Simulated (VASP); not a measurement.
# BaSrCl2F2 (P4mm) in VASP: dielectric tensor with PBE

Aim: the dielectric tensor of BaSrCl2F2 with PBE.

All numbers are computed with VASP 6.6.1; they aren't measurements. Logs are shortened: lines on timing, memory, paths and dates and some standing lists are left out, and cuts for length are marked.

## Step 1: The cell of the first run

The structure is tetragonal, space group P4mm (No. 99). The conventional cell has a = 4.300 Å, b = 4.300 Å, c = 7.207 Å, α = 90.00°, β = 90.00°, γ = 90.00°. Within 3.5 Å of Ba (site symmetry 4mm) lie 4 F at 2.65 Å and 5 Cl at 3.22 to 3.25 Å. Within 3.4 Å of Sr (site symmetry 4mm) lie 4 F at 2.54 Å and 5 Cl at 3.15 to 3.22 Å. Within 4.4 Å of Cl (site symmetry 4mm) lie 2 Ba at 3.22 to 3.99 Å and 4 Sr at 3.22 Å and 4 F at 3.25 Å and 8 Cl at 3.68 to 4.30 Å. Within 4.1 Å of Cl (site symmetry 4mm) lie 2 Sr at 3.15 to 4.06 Å and 4 Ba at 3.25 Å and 4 F at 3.45 Å and 4 Cl at 3.68 Å. F (site symmetry 2mm) has 2 Sr at 2.54 Å and 2 Ba at 2.65 Å and 4 F at 3.04 Å and 4 Cl at 3.25 to 3.45 Å within 3.5 Å.

## Step 2: Dielectric tensor, PBE

Contents of INCAR:

```
SYSTEM = BaSrCl2F2
PREC = Accurate
ENCUT = 520
EDIFF = 1E-8
ISMEAR = 0
SIGMA = 0.01
LREAL = .False.
LASPH = .True.
NELM = 80
ALGO = Normal
ISIF = 2
LWAVE = .False.
LCHARG = .False.
GGA = PE
LEPSILON = .True.
```

Contents of KPOINTS:

```
Automatic mesh
0
Gamma
  5 5 3
  0 0 0
```

Contents of POSCAR:

```
BaSrCl2F2
1.0
    4.3000568988      0.0000000000      0.0000000000
    0.0000000000      4.3000568988      0.0000000000
    0.0000000000      0.0000000000      7.2073494620
Ba Sr Cl F
1 1 2 2
Direct
    0.0000000000      0.5000000000      0.7945967241
    0.5000000000      0.0000000000      0.1995737342
    0.0000000000      0.5000000000      0.3484295296
    0.5000000000      0.0000000000      0.6361191916
    0.5000000000      0.5000000000      0.0106404103
    0.0000000000      0.0000000000      0.0106404103
```

Potentials or basis: VASP PAW PBE potentials, release 64 (Ba_sv, Sr_sv, Cl, F).

The run is started by

```
> cat potpaw_PBE.64/Ba_sv/POTCAR potpaw_PBE.64/Sr_sv/POTCAR potpaw_PBE.64/Cl/POTCAR potpaw_PBE.64/F/POTCAR > POTCAR
> mpirun -np 1 vasp_std > vasp.out
```

OUTCAR:

```text
SYSTEM = BaSrCl2F2
   PREC = Accurate
   ENCUT = 520
   EDIFF = 1E-8
   ISMEAR = 0
   LREAL = .False.
   LASPH = .True.
   NELM = 80
   ISIF = 2
   GGA = PE
   LEPSILON = .True.

 ion  position               nearest neighbor table
   1  0.000  0.500  0.795-   5 2.65   6 2.65   6 2.65   5 2.65   3 3.22   4 3.25   4 3.25   4 3.25
                             4 3.25   2 4.21   2 4.21   2 4.21   2 4.21
   2  0.500  0.000  0.200-   5 2.54   6 2.54   5 2.54   6 2.54   4 3.15   3 3.22   3 3.22   3 3.22
                             3 3.22   1 4.21   1 4.21   1 4.21   1 4.21
   3  0.000  0.500  0.348-   1 3.22   2 3.22   2 3.22   2 3.22   2 3.22
   4  0.500  0.000  0.636-   2 3.15   1 3.25   1 3.25   1 3.25   1 3.25
   5  0.500  0.500  0.011-   2 2.54   2 2.54   1 2.65   1 2.65
   6  0.000  0.000  0.011-   2 2.54   2 2.54   1 2.65   1 2.65

  LATTYP: Found a simple tetragonal cell.
 ALAT       =     4.3000568988
 C/A-ratio  =     1.6761056032

  Lattice vectors:

 A1 = (   4.3000568988,   0.0000000000,   0.0000000000)
 A2 = (   0.0000000000,   4.3000568988,   0.0000000000)
 A3 = (   0.0000000000,   0.0000000000,   7.2073494620)

Analysis of symmetry for initial positions (statically):
=====================================================================
 Subroutine PRICEL returns:
 Original cell was already a primitive cell.

 Routine SETGRP: Setting up the symmetry group for a
 simple tetragonal supercell.

 Subroutine GETGRP returns: Found  8 space group operations
 (whereof  4 operations were pure point group operations)
 out of a pool of 16 trial point group operations.

The static configuration has the point symmetry C_2v.
 The point group associated with its full space group is C_4v.

Analysis of symmetry for dynamics (positions and initial velocities):
=====================================================================
 Subroutine PRICEL returns:
 Original cell was already a primitive cell.

 Routine SETGRP: Setting up the symmetry group for a
 simple tetragonal supercell.

 Subroutine GETGRP returns: Found  8 space group operations
 (whereof  4 operations were pure point group operations)
 out of a pool of 16 trial point group operations.

The dynamic configuration has the point symmetry C_2v.
 The point group associated with its full space group is C_4v.

 Subroutine INISYM returns: Found  8 space group operations
 (whereof  4 operations are pure point group operations),
 and found     1 'primitive' translations

----------------------------------------------------------------------------------------

                                     Primitive cell

  volume of cell :     133.2674

  direct lattice vectors                    reciprocal lattice vectors
     4.300056899  0.000000000  0.000000000     0.232555062  0.000000000  0.000000000
     0.000000000  4.300056899  0.000000000     0.000000000  0.232555062  0.000000000
     0.000000000  0.000000000  7.207349462     0.000000000  0.000000000  0.138747261

  length of vectors
     4.300056899  4.300056899  7.207349462     0.232555062  0.232555062  0.138747261

  position of ions in fractional coordinates (direct lattice)
     0.000000000  0.500000000  0.794596724
     0.500000000  0.000000000  0.199573734
     0.000000000  0.500000000  0.348429530
     0.500000000  0.000000000  0.636119192
     0.500000000  0.500000000  0.010640410
     0.000000000  0.000000000  0.010640410

  ion indices of the primitive-cell ions
   primitive index   ion index
                 1           1
                 2           2
                 3           3
                 4           4
                 5           5
                 6           6

----------------------------------------------------------------------------------------

 KPOINTS: Automatic mesh

Automatic generation of k-mesh.
 Grid dimensions read from file:
 generate k-points for:    5    5    3

 Generating k-lattice:

  Cartesian coordinates                     Fractional coordinates (reciprocal lattice)
     0.046511012  0.000000000  0.000000000     0.200000000  0.000000000  0.000000000
     0.000000000  0.046511012  0.000000000     0.000000000  0.200000000  0.000000000
     0.000000000  0.000000000  0.046249087     0.000000000  0.000000000  0.333333333

  Length of vectors
     0.046511012  0.046511012  0.046249087

  Shift w.r.t. Gamma in fractional coordinates (k-lattice)
     0.000000000  0.000000000  0.000000000

 Subroutine IBZKPT returns following result:
 ===========================================

 Found     12 irreducible k-points:

[... 40 lines left out ...]
   POTIM  = 0.5000    time-step for ionic-motion
   TEBEG  =    0.0;   TEEND  =   0.0 temperature during run
   PSTRESS=    0.0 pullay stress
   NELECT =      48.0000    total number of electrons
   NUPDOWN=      -1.0000    fix difference up-down
   EMIN   =  10.00;   EMAX   =-10.00  energy-range for DOS
   EFERMI =   0.00;   METHOD = LEGACY
   ISMEAR =     0;   SIGMA  =   0.01  broadening in eV -4-tet -1-fermi 0-gaus
   EFERMI_NEDOS =   21; number of points for ismear=-14 and -15
   IALGO  =     38    algorithm
   IMIX   =      4    mixing-type and parameters
     AMIX     =   0.40;   BMIX     =  1.00
     AMIX_MAG =   1.60;   BMIX_MAG =  1.00
  volume/ion in A,a.u.               =      22.21       149.89
  Fermi-wavevector in a.u.,A,eV,Ry     =   1.164789  2.201132 18.459478  1.356733
  Thomas-Fermi vector in A             =   2.301323
   LORBIT       =      0    0 simple, 1 ext, 2 COOP (PROOUT), +10 PAW based schemes
   GGA     = PE    functional components
   LHFCALC =     F    Hartree Fock is set to
   AEXX    =    0.0000 exact exchange contribution
   IVDW    =     0    specifies the selected vdW correction
   LEPSILON=     T    determine dielectric tensor
   LRPA    =     F    only Hartree local field effects (RPA)
 non-spin polarized calculation
 Gauss-broadening in eV      SIGMA  =   0.01
  energy-cutoff  :      520.00
  volume of cell :      133.27
 maximum number of plane-waves:      3616
 NGX is ok and might be reduce to    32
   NGX = 15   NGY = 15   NGZ = 27

--------------------------------------- Ionic step        1  -------------------------------------------

 number of electron      47.9999972 magnetization

 E-fermi :   0.0732     XC(G=0):  -9.0001

 val. band max:        0.0120139433   @ k =   0.0000   0.0000   0.0000
 cond. band min:       5.5219070178   @ k =   0.0000   0.0000   0.0000
 fundamental gap:      5.5098930745
 Fermi energy:         0.0732422737

 k-point     1 :       0.0000    0.0000    0.0000
  band No.  band energies     occupation
      1     -32.2360      2.00000
      2     -24.4846      2.00000
      3     -20.6032      2.00000
      4     -20.4226      2.00000
      5     -14.2068      2.00000
      6     -14.2058      2.00000
[... 361 lines left out ...]
     27       7.9878      0.00000
     28       8.0708      0.00000

  FORCE on cell =-STRESS in cart. coord.  units (eV):
  Direction    XX          YY          ZZ          XY          YZ          ZX
  --------------------------------------------------------------------------------------
  -------------------------------------------------------------------------------------
  Total        0.3840156      0.3840156      0.3373182      0.0000000      0.0000000      0.0000000
  in kB        4.6167406      4.6167406      4.0553322      0.0000000      0.0000000      0.0000000
  external PRESSURE =       4.4296045 kB  Pullay stress =       0.0000000 kB

 VOLUME and BASIS-vectors are now :
 -----------------------------------------------------------------------------
  energy-cutoff  :      520.00
  volume of cell :      133.27
      direct lattice vectors                 reciprocal lattice vectors
     4.300056899  0.000000000  0.000000000     0.232555062  0.000000000  0.000000000
     0.000000000  4.300056899  0.000000000     0.000000000  0.232555062  0.000000000
     0.000000000  0.000000000  7.207349462     0.000000000  0.000000000  0.138747261

 POSITION                                       TOTAL-FORCE (eV/Angst)
 -----------------------------------------------------------------------------------
      0.00000      2.15003      5.72694         0.000000      0.000000     -0.106490
      2.15003      0.00000      1.43840         0.000000      0.000000      0.022067
      0.00000      2.15003      2.51125         0.000000      0.000000     -0.016973
      2.15003      0.00000      4.58473         0.000000      0.000000     -0.025662
      2.15003      2.15003      0.07669         0.000000      0.000000      0.063529
      0.00000      0.00000      0.07669         0.000000      0.000000      0.063529
 -----------------------------------------------------------------------------------
    total drift:                                0.000000      0.000000      0.000008

  FREE ENERGIE OF THE ION-ELECTRON SYSTEM (eV)
  ---------------------------------------------------
  free  energy   TOTEN  =       -30.2463209898 eV

  energy  without entropy=      -30.2463209898  energy(sigma->0) =      -30.24632099

 HEAD OF MICROSCOPIC STATIC DIELECTRIC TENSOR (INDEPENDENT PARTICLE, excluding Hartree and local field effects)
 ------------------------------------------------------
           3.145548     0.000000     0.000000
           0.000000     3.145548     0.000000
           0.000000     0.000000     3.100468
 ------------------------------------------------------

 Free energy of the ion-electron system (eV)
  ---------------------------------------------------
  ---------------------------------------------------
  free energy    TOTEN  =        -0.78394332 eV

  energy without entropy =       -0.78394332

------------------------ aborting loop because EDIFF is reached ----------------------------------------

--------------------------------------- Ionic step        2  -------------------------------------------

------------------------ aborting loop because EDIFF is reached ----------------------------------------

--------------------------------------- Ionic step        3  -------------------------------------------

 Free energy of the ion-electron system (eV)
  ---------------------------------------------------
  ---------------------------------------------------
  free energy    TOTEN  =        -0.76090048 eV

  energy without entropy =       -0.76090048

------------------------ aborting loop because EDIFF is reached ----------------------------------------

 PIEZOELECTRIC TENSOR FIELD DIRECTION 3  (e Angst)
 -----------------------------------------------------------------------------
    -0.07933  0.00000  0.00000           ( -0.03327  0.00000  0.00000)
     0.00000 -0.07933  0.00000           (  0.00000 -0.03327  0.00000)
     0.00000  0.00000 -0.26494           (  0.00000  0.00000 -0.03619)

 PIEZOELECTRIC TENSOR FIELD DIRECTION 3  (C/m^2)
 -----------------------------------------------------------------------------
    -0.00954  0.00000  0.00000
     0.00000 -0.00954  0.00000
     0.00000  0.00000 -0.03185

 MACROSCOPIC STATIC DIELECTRIC TENSOR (including local field effects in DFT)
 ------------------------------------------------------
           2.915392     0.000000     0.000000
           0.000000     2.915392     0.000000
           0.000000     0.000000     2.868127
 ------------------------------------------------------

 PIEZOELECTRIC TENSOR (including local field effects)  for field in x, y, z        (e  Angst)
          XX          YY          ZZ          XY          YZ          ZX
  --------------------------------------------------------------------------------
  x     0.00000     0.00000     0.00000     0.00000     0.00000    -0.07108
  y     0.00000     0.00000     0.00000     0.00000    -0.07108     0.00000
  z    -0.07933    -0.07933    -0.26494     0.00000     0.00000     0.00000

 PIEZOELECTRIC TENSOR (including local field effects)  for field in x, y, z        (C/m^2)
          XX          YY          ZZ          XY          YZ          ZX
  --------------------------------------------------------------------------------
  x     0.00000     0.00000     0.00000     0.00000     0.00000    -0.00855
  y     0.00000     0.00000     0.00000     0.00000    -0.00855     0.00000
  z    -0.00954    -0.00954    -0.03185     0.00000     0.00000     0.00000

 BORN EFFECTIVE CHARGES (including local field effects) (in |e|, cummulative output)
 ---------------------------------------------------------------------------------
 ion    1
    1     2.62097     0.00000     0.00000
    2     0.00000     2.62097     0.00000
    3     0.00000     0.00000     2.66616
 ion    2
    1     2.57421     0.00000     0.00000
    2     0.00000     2.57421     0.00000
    3     0.00000     0.00000     2.56471
 ion    3
    1    -1.26221     0.00000     0.00000
    2     0.00000    -1.26221     0.00000
    3     0.00000     0.00000    -1.16916
 ion    4
    1    -1.30091     0.00000     0.00000
    2     0.00000    -1.30091     0.00000
    3     0.00000     0.00000    -1.11249
 ion    5
    1    -1.38558     0.00000     0.00000
    2     0.00000    -1.24648     0.00000
    3     0.00000     0.00000    -1.47461
 ion    6
    1    -1.24648     0.00000     0.00000
    2     0.00000    -1.38558     0.00000
    3     0.00000     0.00000    -1.47461
```

Wall time 14 min (1 thread of Intel Xeon Platinum 8375C at 2.90GHz (Ice Lake), shared host); peak memory 0.43 GiB.

What came out:

```yaml
Band_gap_on_the_k_mesh: 5.51 eV
Electronic_dielectric_tensor_diagonal: 2.92, 2.92, 2.87
Born_charges_mean_of_the_diagonal: Ba +2.64; Sr +2.57; Cl -1.23, -1.24; F -1.37 e
```

Levels at points of the mesh, in eV from the valence-band top:
| k point | band 20 | band 21 | band 22 | band 23 | band 24 | band 25 | band 26 | band 27 | band 28 |
| --- | --- | --- | --- | --- | --- | --- | --- | --- | --- |
| (0.00, 0.00, 0.00) | -0.83 | -0.83 | -0.04 | -0.04 | 0.00 | 5.51 | 5.85 | 7.07 | 7.46 |

Electronic dielectric tensor:
```
2.92 0.00 0.00
0.00 2.92 0.00
0.00 0.00 2.87
```

Born effective charge tensors (e):
atom 1, Ba
```
2.62 0.00 0.00
0.00 2.62 0.00
0.00 0.00 2.67
```
atom 2, Sr
```
2.57 0.00 0.00
0.00 2.57 0.00
0.00 0.00 2.56
```
atom 3, Cl
```
-1.26  0.00  0.00
 0.00 -1.26  0.00
 0.00  0.00 -1.17
```
atom 4, Cl
```
-1.30  0.00  0.00
 0.00 -1.30  0.00
 0.00  0.00 -1.11
```
atom 5, F
```
-1.39  0.00  0.00
 0.00 -1.25  0.00
 0.00  0.00 -1.47
```
atom 6, F
```
-1.25  0.00  0.00
 0.00 -1.39  0.00
 0.00  0.00 -1.47
```

Caveat: spin-orbit coupling is left out, which moves the levels of the heavy elements. A k mesh can miss the band edges.
